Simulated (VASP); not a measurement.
# PbBrF (P4/nmm) in VASP: single point with LDA

Aim: the single point of PbBrF with LDA.

All numbers are computed with VASP 6.6.1; they aren't measurements. Logs are shortened: lines on timing, memory, paths and dates and some standing lists are left out, and cuts for length are marked.

**1. The cell of the first run**

It takes space group P4/nmm (No. 129, tetragonal). The conventional cell has a = 4.180 Å, b = 4.180 Å, c = 7.590 Å, α = 90.00°, β = 90.00°, γ = 90.00°. Pb (site symmetry 4mm) has 4 F at 2.56 Å and 4 Br at 3.18 Å within 3.4 Å. Br (site symmetry 4mm) has 6 Pb at 3.18 to 4.14 Å and 4 F at 3.38 Å and 8 Br at 3.73 to 4.18 Å within 4.2 Å. F (site symmetry -4m2) has 4 Pb at 2.56 Å and 4 F at 2.96 Å and 4 Br at 3.38 Å within 3.4 Å.

**2. Single point, LDA**

INCAR

```
SYSTEM = PbBrF
ALGO = Normal ; EDIFF = 1E-7
ENCUT = 520 ; ISIF = 2
ISMEAR = 0 ; LASPH = .True.
LCHARG = .False. ; LREAL = .False.
LUSENCCL = .False. ; LWAVE = .False.
NBANDS = 37 ; NELM = 80
PREC = Accurate ; SIGMA = 0.01
```

KPOINTS

```
k-points
0
Gamma
  4 4 2
  0 0 0
```

POSCAR

```
PbBrF
1.0
    4.1800000000      0.0000000000      0.0000000000
    0.0000000000      4.1800000000      0.0000000000
    0.0000000000      0.0000000000      7.5900000000
Pb Br F
2 2 2
Direct
    0.0000000000      0.5000000000      0.1950000000
    0.5000000000      0.0000000000      0.8050000000
    0.0000000000      0.5000000000      0.6500000000
    0.5000000000      0.0000000000      0.3500000000
    0.5000000000      0.5000000000      0.0000000000
    0.0000000000      0.0000000000      0.0000000000
```

Potentials or basis: VASP PAW LDA potentials, release 64 (Pb_d, Br, F).

On the command line:

```console
$ cat potpaw_LDA.64/Pb_d/POTCAR potpaw_LDA.64/Br/POTCAR potpaw_LDA.64/F/POTCAR > POTCAR
$ mpirun -np 1 vasp_std > vasp.out
```

OUTCAR:

```text
SYSTEM = PbBrF
   EDIFF = 1E-7
   ENCUT = 520
   ISIF = 2
   ISMEAR = 0
   LASPH = .True.
   LREAL = .False.
   NELM = 80
   PREC = Accurate

 ion  position               nearest neighbor table
   1  0.000  0.500  0.195-   5 2.56   6 2.56   6 2.56   5 2.56   4 3.18   4 3.18   4 3.18   4 3.18
                             3 3.45
   2  0.500  0.000  0.805-   5 2.56   6 2.56   5 2.56   6 2.56   3 3.18   3 3.18   3 3.18   3 3.18
                             4 3.45
   3  0.000  0.500  0.650-   2 3.18   2 3.18   2 3.18   2 3.18   1 3.45
   4  0.500  0.000  0.350-   1 3.18   1 3.18   1 3.18   1 3.18   2 3.45
   5  0.500  0.500  0.000-   1 2.56   2 2.56   2 2.56   1 2.56
   6  0.000  0.000  0.000-   1 2.56   2 2.56   1 2.56   2 2.56

  LATTYP: Found a simple tetragonal cell.
 ALAT       =     4.1800000000
 C/A-ratio  =     1.8157894737

  Lattice vectors:

 A1 = (   4.1800000000,   0.0000000000,   0.0000000000)
 A2 = (   0.0000000000,   4.1800000000,   0.0000000000)
 A3 = (   0.0000000000,   0.0000000000,   7.5900000000)

Analysis of symmetry for initial positions (statically):
=====================================================================
 Subroutine PRICEL returns:
 Original cell was already a primitive cell.

 Routine SETGRP: Setting up the symmetry group for a
 simple tetragonal supercell.

 Subroutine GETGRP returns: Found 16 space group operations
 (whereof  8 operations were pure point group operations)
 out of a pool of 16 trial point group operations.

The static configuration has the point symmetry D_2d.
 The point group associated with its full space group is D_4h.

Analysis of symmetry for dynamics (positions and initial velocities):
=====================================================================
 Subroutine PRICEL returns:
 Original cell was already a primitive cell.

 Routine SETGRP: Setting up the symmetry group for a
 simple tetragonal supercell.

 Subroutine GETGRP returns: Found 16 space group operations
 (whereof  8 operations were pure point group operations)
 out of a pool of 16 trial point group operations.

The dynamic configuration has the point symmetry D_2d.
 The point group associated with its full space group is D_4h.

 Subroutine INISYM returns: Found 16 space group operations
 (whereof  8 operations are pure point group operations),
 and found     1 'primitive' translations

----------------------------------------------------------------------------------------

                                     Primitive cell

  volume of cell :     132.6155

  direct lattice vectors                    reciprocal lattice vectors
     4.180000000  0.000000000  0.000000000     0.239234450  0.000000000  0.000000000
     0.000000000  4.180000000  0.000000000     0.000000000  0.239234450  0.000000000
     0.000000000  0.000000000  7.590000000     0.000000000  0.000000000  0.131752306

  length of vectors
     4.180000000  4.180000000  7.590000000     0.239234450  0.239234450  0.131752306

  position of ions in fractional coordinates (direct lattice)
     0.000000000  0.500000000  0.195000000
     0.500000000  0.000000000  0.805000000
     0.000000000  0.500000000  0.650000000
     0.500000000  0.000000000  0.350000000
     0.500000000  0.500000000  0.000000000
     0.000000000  0.000000000  0.000000000

  ion indices of the primitive-cell ions
   primitive index   ion index
                 1           1
                 2           2
                 3           3
                 4           4
                 5           5
                 6           6

----------------------------------------------------------------------------------------

 KPOINTS: k-points

Automatic generation of k-mesh.
 Grid dimensions read from file:
 generate k-points for:    4    4    2

 Generating k-lattice:

  Cartesian coordinates                     Fractional coordinates (reciprocal lattice)
     0.059808612  0.000000000  0.000000000     0.250000000  0.000000000  0.000000000
     0.000000000  0.059808612  0.000000000     0.000000000  0.250000000  0.000000000
     0.000000000  0.000000000  0.065876153     0.000000000  0.000000000  0.500000000

  Length of vectors
     0.059808612  0.059808612  0.065876153

  Shift w.r.t. Gamma in fractional coordinates (k-lattice)
     0.000000000  0.000000000  0.000000000

 Subroutine IBZKPT returns following result:
 ===========================================

 Found     12 irreducible k-points:

 Following reciprocal coordinates:
            Coordinates               Weight
  0.000000  0.000000  0.000000      1.000000
  0.250000  0.000000  0.000000      4.000000
  0.500000  0.000000  0.000000      2.000000
  0.250000  0.250000  0.000000      4.000000
  0.500000  0.250000  0.000000      4.000000
  0.500000  0.500000  0.000000      1.000000
  0.000000  0.000000  0.500000      1.000000
  0.250000  0.000000  0.500000      4.000000
  0.500000  0.000000  0.500000      2.000000
  0.250000  0.250000  0.500000      4.000000
  0.500000  0.250000  0.500000      4.000000
  0.500000  0.500000  0.500000      1.000000
   k-points           NKPTS =     12   k-points in BZ     NKDIM =     12   number of bands    NBANDS=     37
   number of dos      NEDOS =    301   number of ions     NIONS =      6
   total plane-waves  NPLWV =  57344
   dimension x,y,z NGX =    32 NGY =   32 NGZ =   56
   dimension x,y,z NGXF=    64 NGYF=   64 NGZF=  112
   ions per type =               2   2   2
   NGX,Y,Z   is equivalent  to a cutoff of  12.73, 12.73, 12.27 a.u.
   NGXF,Y,Z  is equivalent  to a cutoff of  25.45, 25.45, 24.53 a.u.
 SYSTEM =  PbBrF
   PREC   = accura    normal or accurate (medium, high low for compatibility)
   ISTART =      0    job   : 0-new  1-cont  2-samecut
   ICHARG =      2    charge: 1-file 2-atom 10-const
   ISPIN  =      1    spin polarized calculation?
   LNONCOLLINEAR =      F non collinear calculations
   LSORBIT =      F    spin-orbit coupling
   LASPH  =      T    aspherical Exc in radial PAW
   ENCUT  =  520.0 eV  38.22 Ry    6.18 a.u.   7.77  7.77 14.11*2*pi/ulx,y,z
   NELM   =     80;   NELMIN=  2; NELMDL= -5     # of ELM steps
   EDIFF  = 0.1E-06   stopping-criterion for ELM
   LREAL  =      F    real-space projection
   EDIFFG = 0.1E-05   stopping-criterion for IOM
   NSW    =      0    number of steps for IOM
   IBRION =     -1    ionic relax: 0-MD 1-quasi-New 2-CG
   NFREE  =      0    steps in history (QN), initial steepest desc. (CG)
   ISIF   =      2    stress and relaxation
   ISYM   =      2    0-nonsym 1-usesym 2-fastsym
   POTIM  = 0.5000    time-step for ionic-motion
   TEBEG  =    0.0;   TEEND  =   0.0 temperature during run
   PSTRESS=    0.0 pullay stress
   NELECT =      56.0000    total number of electrons
   NUPDOWN=      -1.0000    fix difference up-down
   EMIN   =  10.00;   EMAX   =-10.00  energy-range for DOS
   EFERMI =   0.00;   METHOD = LEGACY
   ISMEAR =     0;   SIGMA  =   0.01  broadening in eV -4-tet -1-fermi 0-gaus
   EFERMI_NEDOS =   21; number of points for ismear=-14 and -15
   IALGO  =     38    algorithm
   IMIX   =      4    mixing-type and parameters
     AMIX     =   0.40;   BMIX     =  1.00
     AMIX_MAG =   1.60;   BMIX_MAG =  1.00
  volume/ion in A,a.u.               =      22.10       149.16
  Fermi-wavevector in a.u.,A,eV,Ry     =   1.228210  2.320981 20.524395  1.508500
  Thomas-Fermi vector in A             =   2.363144
   LORBIT       =      0    0 simple, 1 ext, 2 COOP (PROOUT), +10 PAW based schemes
   GGA     = CA    functional components
   LHFCALC =     F    Hartree Fock is set to
   AEXX    =    0.0000 exact exchange contribution
   IVDW    =     0    specifies the selected vdW correction
   LEPSILON=     F    determine dielectric tensor
   LRPA    =     F    only Hartree local field effects (RPA)
 non-spin polarized calculation
 Gauss-broadening in eV      SIGMA  =   0.01
  energy-cutoff  :      520.00
  volume of cell :      132.62
 maximum number of plane-waves:      3600
 NGX is ok and might be reduce to    32
   NGX = 15   NGY = 15   NGZ = 29

 number of electron      55.9999988 magnetization

 Free energy of the ion-electron system (eV)
  ---------------------------------------------------
  ext. energy  EPLUGINS =         0.00000000
  ---------------------------------------------------
  free energy    TOTEN  =       -27.32665400 eV

  energy without entropy =      -27.32665400  energy(sigma->0) =      -27.32665400

 E-fermi :   2.9064     XC(G=0): -10.0686

 val. band max:        2.8108790317   @ k =   0.0000   0.0000   0.5000
 cond. band min:       5.1700214168   @ k =   0.0000   0.0000   0.5000
 fundamental gap:      2.3591423852
 Fermi energy:         2.9063603612

 k-point     1 :       0.0000    0.0000    0.0000
  band No.  band energies     occupation
      1     -18.8668      2.00000
      2     -18.4630      2.00000
      3     -12.7573      2.00000
      4     -12.7382      2.00000
      5     -12.7352      2.00000
      6     -12.7352      2.00000
[... 29 lines left out ...]
     36      11.2150      0.00000
     37      12.0603      0.00000

 k-point     2 :       0.2500    0.0000    0.0000
  band No.  band energies     occupation
      1     -18.8048      2.00000
      2     -18.5197      2.00000
      3     -12.7406      2.00000
      4     -12.7334      2.00000
      5     -12.7290      2.00000
      6     -12.7274      2.00000
[... 29 lines left out ...]
     36      11.8970      0.00000
     37      12.2998      0.00000

 k-point     3 :       0.5000    0.0000    0.0000
  band No.  band energies     occupation
      1     -18.6594      2.00000
      2     -18.6594      2.00000
      3     -12.7323      2.00000
      4     -12.7323      2.00000
      5     -12.7190      2.00000
      6     -12.7190      2.00000
[... 29 lines left out ...]
     36      11.9957      0.00000
     37      12.1311      0.00000

 k-point     4 :       0.2500    0.2500    0.0000
  band No.  band energies     occupation
      1     -18.7586      2.00000
      2     -18.5570      2.00000
      3     -12.7357      2.00000
      4     -12.7269      2.00000
      5     -12.7231      2.00000
      6     -12.7200      2.00000
[... 29 lines left out ...]
     36      11.9526      0.00000
     37      12.2848      0.00000

 k-point     5 :       0.5000    0.2500    0.0000
  band No.  band energies     occupation
      1     -18.6537      2.00000
      2     -18.6537      2.00000
      3     -12.7476      2.00000
      4     -12.7476      2.00000
      5     -12.7070      2.00000
      6     -12.7070      2.00000
[... 29 lines left out ...]
     36      11.5791      0.00000
     37      12.3800      0.00000

 k-point     6 :       0.5000    0.5000    0.0000
  band No.  band energies     occupation
      1     -18.6479      2.00000
      2     -18.6479      2.00000
      3     -12.7819      2.00000
      4     -12.7819      2.00000
      5     -12.6946      2.00000
      6     -12.6946      2.00000
[... 29 lines left out ...]
     36      12.4162      0.00000
     37      12.4982      0.00000

 k-point     7 :       0.0000    0.0000    0.5000
  band No.  band energies     occupation
      1     -18.8669      2.00000
      2     -18.4635      2.00000
      3     -12.7419      2.00000
      4     -12.7385      2.00000
      5     -12.7336      2.00000
      6     -12.7336      2.00000
[... 29 lines left out ...]
     36      10.7883      0.00000
     37      13.2956      0.00000

 k-point     8 :       0.2500    0.0000    0.5000
  band No.  band energies     occupation
      1     -18.8050      2.00000
      2     -18.5196      2.00000
      3     -12.7426      2.00000
      4     -12.7344      2.00000
      5     -12.7283      2.00000
      6     -12.7188      2.00000
[... 29 lines left out ...]
     36      12.5316      0.00000
     37      12.7075      0.00000

 k-point     9 :       0.5000    0.0000    0.5000
  band No.  band energies     occupation
      1     -18.6595      2.00000
      2     -18.6595      2.00000
      3     -12.7399      2.00000
      4     -12.7399      2.00000
      5     -12.7199      2.00000
      6     -12.7199      2.00000
[... 29 lines left out ...]
     36      12.3243      0.00000
     37      13.7572      0.00000

 k-point    10 :       0.2500    0.2500    0.5000
  band No.  band energies     occupation
      1     -18.7588      2.00000
      2     -18.5570      2.00000
      3     -12.7317      2.00000
      4     -12.7282      2.00000
      5     -12.7182      2.00000
      6     -12.7150      2.00000
[... 29 lines left out ...]
     36      12.4077      0.00000
     37      13.5172      0.00000

 k-point    11 :       0.5000    0.2500    0.5000
  band No.  band energies     occupation
      1     -18.6536      2.00000
      2     -18.6536      2.00000
      3     -12.7402      2.00000
      4     -12.7402      2.00000
      5     -12.7156      2.00000
      6     -12.7156      2.00000
[... 29 lines left out ...]
     36      11.6801      0.00000
     37      13.7575      0.00000

 k-point    12 :       0.5000    0.5000    0.5000
  band No.  band energies     occupation
      1     -18.6481      2.00000
      2     -18.6481      2.00000
      3     -12.7741      2.00000
      4     -12.7741      2.00000
      5     -12.6974      2.00000
      6     -12.6974      2.00000
[... 29 lines left out ...]
     36      12.4181      0.00000
     37      14.0108      0.00000

------------------------ aborting loop because EDIFF is reached ----------------------------------------

  FORCE on cell =-STRESS in cart. coord.  units (eV):
  Direction    XX          YY          ZZ          XY          YZ          ZX
  --------------------------------------------------------------------------------------
  -------------------------------------------------------------------------------------
  Total       -3.1014328     -3.1014328     -2.8396550      0.0000000      0.0000000     -0.0000000
  in kB      -37.4695619    -37.4695619    -34.3069275      0.0000000      0.0000000     -0.0000000
  external PRESSURE =     -36.4153504 kB  Pullay stress =       0.0000000 kB

 VOLUME and BASIS-vectors are now :
 -----------------------------------------------------------------------------
  energy-cutoff  :      520.00
  volume of cell :      132.62
      direct lattice vectors                 reciprocal lattice vectors
     4.180000000  0.000000000  0.000000000     0.239234450  0.000000000  0.000000000
     0.000000000  4.180000000  0.000000000     0.000000000  0.239234450  0.000000000
     0.000000000  0.000000000  7.590000000     0.000000000  0.000000000  0.131752306

 POSITION                                       TOTAL-FORCE (eV/Angst)
 -----------------------------------------------------------------------------------
      0.00000      2.09000      1.48005        -0.000000      0.000000     -0.294454
      2.09000      0.00000      6.10995         0.000000      0.000000      0.294454
      0.00000      2.09000      4.93350        -0.000000     -0.000000      0.006225
      2.09000      0.00000      2.65650         0.000000      0.000000     -0.006225
      2.09000      2.09000      0.00000         0.000000     -0.000000      0.000000
      0.00000      0.00000      0.00000         0.000000      0.000000      0.000000
 -----------------------------------------------------------------------------------
    total drift:                                0.000000     -0.000000     -0.000000

  FREE ENERGIE OF THE ION-ELECTRON SYSTEM (eV)
  ---------------------------------------------------
  free  energy   TOTEN  =       -27.3266539950 eV

  energy  without entropy=      -27.3266539950  energy(sigma->0) =      -27.32665400
```

Run time: 35 s. Hardware: 1 × NVIDIA H100 80GB with 1 thread of AMD EPYC 7R13 (Zen 3), shared host; peak memory 1.2 GiB.

What came out:

```yaml
Free_energy: -27.3267 eV
Pressure: -3.6 GPa
Largest_force: 0.294 eV/Å
Band_gap_on_the_k_mesh: 2.36 eV, direct
```

Forces in eV/Å, atoms in the order of the input:
```
Pb   0.000  0.000 -0.294
Pb   0.000  0.000  0.294
Br   0.000  0.000  0.006
Br   0.000  0.000 -0.006
F    0.000  0.000  0.000
F    0.000  0.000  0.000
```

Caveat: spin-orbit coupling is left out, which moves the levels of the heavy elements. As with any semilocal functional, this LDA gap is likely too small.
